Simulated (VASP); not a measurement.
# Ta5Sb4 (I4/m) in VASP: single point with PBEsol

Aim: the single point of Ta5Sb4 with PBEsol.

All numbers are computed with VASP 6.6.1; they aren't measurements. Logs are shortened: lines on timing, memory, paths and dates and some standing lists are left out, and cuts for length are marked.

### 1 The structure

It takes space group I4/m (No. 87, tetragonal). Conventional cell: a = 10.145 Å, b = 10.145 Å, c = 3.511 Å, α = 90.00°, β = 90.00°, γ = 90.00°. Around Ta (site symmetry 4/m) lie 8 Ta at 2.90 Å and 4 Sb at 3.05 Å. Around Ta (site symmetry m) lie 5 Sb at 2.75 to 2.80 Å and 2 Ta at 2.90 Å. Around Sb (site symmetry m) lie 6 Ta at 2.75 to 3.05 Å.

### 2 Single point, PBEsol

INCAR reads:

```
PREC     = Accurate       # precision mode
ENCUT    = 520            # plane-wave cutoff, eV
EDIFF    = 1E-6           # SCF threshold, eV
ISMEAR   = -1             # smearing method
SIGMA    = 0.0144         # smearing width, eV
LREAL    = F              # projectors in reciprocal space
LASPH    = T              # aspherical terms in the spheres
NELM     = 100            # most SCF steps
ALGO     = Fast           # electronic algorithm
ISIF     = 2              # what is computed and relaxed
LWAVE    = F              # write WAVECAR
LCHARG   = F              # write CHGCAR
GGA      = PS             # functional
NBANDS   = 48             # bands
```

KPOINTS reads:

```
Automatic mesh
0
Gamma
  7 7 7
```

POSCAR reads:

```
Ta5Sb4
1.0
   -5.0725992900      5.0725992900      1.7555890700
    5.0725992900     -5.0725992900      1.7555890700
    5.0725992900      5.0725992900     -1.7555890700
Ta Sb
5 4
Direct
    0.0000000000      0.0000000000      0.0000000000
    0.3121200000      0.3707800000      0.6829000000
    0.3707800000      0.6878800000      0.0586600000
    0.6878800000      0.6292200000      0.3171000000
    0.6292200000      0.3121200000      0.9413400000
    0.0516100000      0.2958800000      0.3474900000
    0.2958800000      0.9483900000      0.2442700000
    0.9483900000      0.7041200000      0.6525100000
    0.7041200000      0.0516100000      0.7557300000
```

Potentials or basis: VASP PAW PBE potentials, release 64 (Ta_pv, Sb).

Launch:

```sh
$ cat potpaw_PBE.64/Ta_pv/POTCAR potpaw_PBE.64/Sb/POTCAR > POTCAR
$ mpirun -np 1 vasp_std > vasp.out
```

OUTCAR:

```text
PREC = Accurate
   ENCUT = 520
   EDIFF = 1E-6
   ISMEAR = -1
   LREAL = F
   LASPH = T
   NELM = 100
   ISIF = 2
   GGA = PS

 ion  position               nearest neighbor table
   1  0.000  0.000  0.000-   5 2.90   3 2.90   5 2.90   3 2.90   4 2.90   2 2.90   4 2.90   2 2.90
                             9 3.05   7 3.05   6 3.05   8 3.05
   2  0.312  0.371  0.683-   6 2.75   9 2.77   9 2.77   8 2.80   8 2.80   1 2.90   1 2.90   4 3.27
                             4 3.27   5 3.27   3 3.27
   3  0.371  0.688  0.059-   7 2.75   6 2.77   6 2.77   9 2.80   9 2.80   1 2.90   1 2.90   5 3.27
                             5 3.27   4 3.27   2 3.27
   4  0.688  0.629  0.317-   8 2.75   7 2.77   7 2.77   6 2.80   6 2.80   1 2.90   1 2.90   2 3.27
                             2 3.27   3 3.27   5 3.27
   5  0.629  0.312  0.941-   9 2.75   8 2.77   8 2.77   7 2.80   7 2.80   1 2.90   1 2.90   3 3.27
                             3 3.27   2 3.27   4 3.27
   6  0.052  0.296  0.347-   2 2.75   3 2.77   3 2.77   4 2.80   4 2.80   1 3.05   9 3.49   9 3.49
                             7 3.49   7 3.49
   7  0.296  0.948  0.244-   3 2.75   4 2.77   4 2.77   5 2.80   5 2.80   1 3.05   8 3.49   8 3.49
                             6 3.49   6 3.49
   8  0.948  0.704  0.653-   4 2.75   5 2.77   5 2.77   2 2.80   2 2.80   1 3.05   7 3.49   7 3.49
                             9 3.49   9 3.49
   9  0.704  0.052  0.756-   5 2.75   2 2.77   2 2.77   3 2.80   3 2.80   1 3.05   6 3.49   6 3.49
                             8 3.49   8 3.49

  LATTYP: Found a body centered tetragonal cell.
 ALAT       =    10.1451985800
 C/A-ratio  =     0.3460925986

  Lattice vectors:

 A1 = (  -5.0725992900,   5.0725992900,   1.7555890700)
 A2 = (   5.0725992900,  -5.0725992900,   1.7555890700)
 A3 = (   5.0725992900,   5.0725992900,  -1.7555890700)

Analysis of symmetry for initial positions (statically):
=====================================================================
 Subroutine PRICEL returns:
 Original cell was already a primitive cell.

 Routine SETGRP: Setting up the symmetry group for a
 body centered tetragonal supercell.

 Subroutine GETGRP returns: Found  8 space group operations
 (whereof  8 operations were pure point group operations)
 out of a pool of 16 trial point group operations.

The static configuration has the point symmetry C_4h.

Analysis of symmetry for dynamics (positions and initial velocities):
=====================================================================
 Subroutine PRICEL returns:
 Original cell was already a primitive cell.

 Routine SETGRP: Setting up the symmetry group for a
[... 130 lines left out ...]
   PSTRESS=    0.0 pullay stress
   NELECT =      75.0000    total number of electrons
   NUPDOWN=      -1.0000    fix difference up-down
   EMIN   =  10.00;   EMAX   =-10.00  energy-range for DOS
   EFERMI =   0.00;   METHOD = LEGACY
   ISMEAR =    -1;   SIGMA  =   0.01  broadening in eV -4-tet -1-fermi 0-gaus
   EFERMI_NEDOS =   21; number of points for ismear=-14 and -15
   IALGO  =     68    algorithm
   IMIX   =      4    mixing-type and parameters
     AMIX     =   0.40;   BMIX     =  1.00
     AMIX_MAG =   1.60;   BMIX_MAG =  1.00
  volume/ion in A,a.u.               =      20.08       135.49
  Fermi-wavevector in a.u.,A,eV,Ry     =   1.221183  2.307700 20.290189  1.491287
  Thomas-Fermi vector in A             =   2.356374
   LORBIT       =      0    0 simple, 1 ext, 2 COOP (PROOUT), +10 PAW based schemes
   GGA     = PS    functional components
   LHFCALC =     F    Hartree Fock is set to
   AEXX    =    0.0000 exact exchange contribution
   IVDW    =     0    specifies the selected vdW correction
   LEPSILON=     F    determine dielectric tensor
   LRPA    =     F    only Hartree local field effects (RPA)
 non-spin polarized calculation
 RMM-DIIS sequential band-by-band and
  energy-cutoff  :      520.00
  volume of cell :      180.69
 maximum number of plane-waves:      4902
   NGX = 27   NGY = 27   NGZ = 27

 number of electron      74.9999994 magnetization

 Free energy of the ion-electron system (eV)
  ---------------------------------------------------
  ext. energy  EPLUGINS =         0.00000000
  ---------------------------------------------------
  free energy    TOTEN  =       -82.77383028 eV

  energy without entropy =      -82.77114704  energy(sigma->0) =      -82.77248866

 E-fermi :   8.1226     XC(G=0): -11.8217

 val. band max:        8.1200946738   @ k =  -0.2857  -0.4286   0.2857
 cond. band min:       8.1328604911   @ k =  -0.4286   0.4286  -0.1429
 fundamental gap:      0.0127658173
 Fermi energy:         8.1225657362

 k-point     1 :       0.0000    0.0000    0.0000
  band No.  band energies     occupation
      1     -26.4407      2.00000
      2     -26.4407      2.00000
      3     -26.4389      2.00000
      4     -26.3069      2.00000
      5     -26.2741      2.00000
      6     -26.2675      2.00000
[... 1213 lines left out ...]
     47      11.0846      0.00000
     48      11.2428      0.00000

 [... further k-points ...]

------------------------ aborting loop because EDIFF is reached ----------------------------------------

  FORCE on cell =-STRESS in cart. coord.  units (eV):
  Direction    XX          YY          ZZ          XY          YZ          ZX
  --------------------------------------------------------------------------------------
  -------------------------------------------------------------------------------------
  Total        4.9165034      4.9165034      3.1060369     -0.0000002      0.0000000     -0.0000000
  in kB       43.5936218     43.5936218     27.5405889     -0.0000016      0.0000000     -0.0000000
  external PRESSURE =      38.2426108 kB  Pullay stress =       0.0000000 kB

 VOLUME and BASIS-vectors are now :
 -----------------------------------------------------------------------------
  energy-cutoff  :      520.00
  volume of cell :      180.69
      direct lattice vectors                 reciprocal lattice vectors
    -5.072599290  5.072599290  1.755589070     0.000000000  0.098568795  0.284804690
     5.072599290 -5.072599290  1.755589070     0.098568795  0.000000000  0.284804690
     5.072599290  5.072599290 -1.755589070     0.098568795  0.098568795  0.000000000

 POSITION                                       TOTAL-FORCE (eV/Angst)
 -----------------------------------------------------------------------------------
      0.00000      0.00000      0.00000         0.000000      0.000000     -0.000000
      3.76164      3.16652      0.00000        -0.022882      0.102016     -0.000000
      1.90608     -1.31096      1.75559        -0.102016     -0.022882     -0.000000
      1.31096      1.90608      1.75559         0.022882     -0.102016      0.000000
      3.16652      6.38356      0.00000         0.102016      0.022882      0.000000
      3.00176      0.52359     -0.00000         0.340353     -0.078176      0.000000
      4.54901     -2.07084      1.75559         0.078176      0.340353      0.000000
      2.07084      4.54901      1.75559        -0.340353      0.078176     -0.000000
      0.52359      7.14344      0.00000        -0.078176     -0.340353     -0.000000
 -----------------------------------------------------------------------------------
    total drift:                                0.000000     -0.000000     -0.000000

  FREE ENERGIE OF THE ION-ELECTRON SYSTEM (eV)
  ---------------------------------------------------
  free  energy   TOTEN  =       -82.7738302849 eV

  energy  without entropy=      -82.7711470371  energy(sigma->0) =      -82.77248866
```

OSZICAR:

```text
N       E                     dE             d eps       ncg     rms          rms(c)
DAV:   1     0.702279522439E+03    0.70228E+03   -0.36436E+04  5216   0.146E+03
DAV:   2    -0.464106769275E+02   -0.74869E+03   -0.72996E+03  5656   0.408E+02
DAV:   3    -0.848742175253E+02   -0.38464E+02   -0.37314E+02  6224   0.827E+01
DAV:   4    -0.859804992410E+02   -0.11063E+01   -0.10935E+01  6168   0.137E+01
DAV:   5    -0.860107131138E+02   -0.30214E-01   -0.30166E-01  6488   0.227E+00    0.321E+01
RMM:   6    -0.833826471376E+02    0.26281E+01   -0.47836E+00  5568   0.854E+00    0.156E+01
RMM:   7    -0.827714634197E+02    0.61118E+00   -0.35221E+00  5551   0.743E+00    0.196E+00
RMM:   8    -0.827898222244E+02   -0.18359E-01   -0.72707E-01  6766   0.268E+00    0.104E+00
RMM:   9    -0.827741253222E+02    0.15697E-01   -0.15269E-01  5955   0.152E+00    0.384E-01
RMM:  10    -0.827736869369E+02    0.43839E-03   -0.30191E-02  6778   0.586E-01    0.181E-01
RMM:  11    -0.827740012625E+02   -0.31433E-03   -0.12976E-02  6483   0.321E-01    0.960E-02
RMM:  12    -0.827737572188E+02    0.24404E-03   -0.29636E-03  6161   0.203E-01    0.445E-02
RMM:  13    -0.827738165701E+02   -0.59351E-04   -0.85565E-04  7097   0.956E-02    0.117E-02
RMM:  14    -0.827738289893E+02   -0.12419E-04   -0.18275E-04  7207   0.427E-02    0.991E-03
RMM:  15    -0.827738297317E+02   -0.74239E-06   -0.37196E-05  6859   0.219E-02    0.348E-03
RMM:  16    -0.827738302849E+02   -0.55320E-06   -0.84520E-06  5570   0.110E-02
   1 F= -.82773830E+02 E0= -.82772489E+02  d E =-.268325E-02
```

stdout:

```text
POSCAR found type information on POSCAR TaSb
 POSCAR found :  2 types and       9 ions
 scaLAPACK will be used
 -----------------------------------------------------------------------------
|                                                                             |
|                                                                             |
|     You enforced a specific xc type in the INCAR file but a different       |
|     I HOPE YOU KNOW WHAT YOU ARE DOING!                                     |
|                                                                             |
 -----------------------------------------------------------------------------

 LDA part: xc-table for (Slater+PW92), standard interpolation
 POSCAR, INCAR and KPOINTS ok, starting setup
 FFT: planning ... GRIDC
 FFT: planning ... GRID_SOFT
 FFT: planning ... GRID
 WAVECAR not read
 entering main loop
```

Wall time 11 min (1 thread of AMD EPYC 9R45 (Zen 5), shared host); peak memory 0.61 GiB.

What came out:

- Free energy: -82.7738 eV
- Pressure: 3.8 GPa
- Largest force: 0.349 eV/Å
- Band gap on the k mesh: none (metal or under the smearing width)

Forces in eV/Å, atoms in the order of the input:
```
Ta   0.000  0.000  0.000
Ta  -0.023  0.102  0.000
Ta  -0.102 -0.023  0.000
Ta   0.023 -0.102  0.000
Ta   0.102  0.023  0.000
Sb   0.340 -0.078  0.000
Sb   0.078  0.340  0.000
Sb  -0.340  0.078  0.000
Sb  -0.078 -0.340  0.000
```

Levels at points of the mesh, in eV from the Fermi level:
| k point | band 36 | band 37 | band 38 | band 39 | band 40 | band 41 |
| --- | --- | --- | --- | --- | --- | --- |
| (0.00, 0.00, 0.00) | -0.48 | -0.48 | 0.16 | 0.69 | 1.38 | 1.78 |

Caveat: the PAW data sets were made with another functional, which shifts forces and pressure a little. The run has no spin-orbit coupling, so splittings on Sb, Ta are missing.
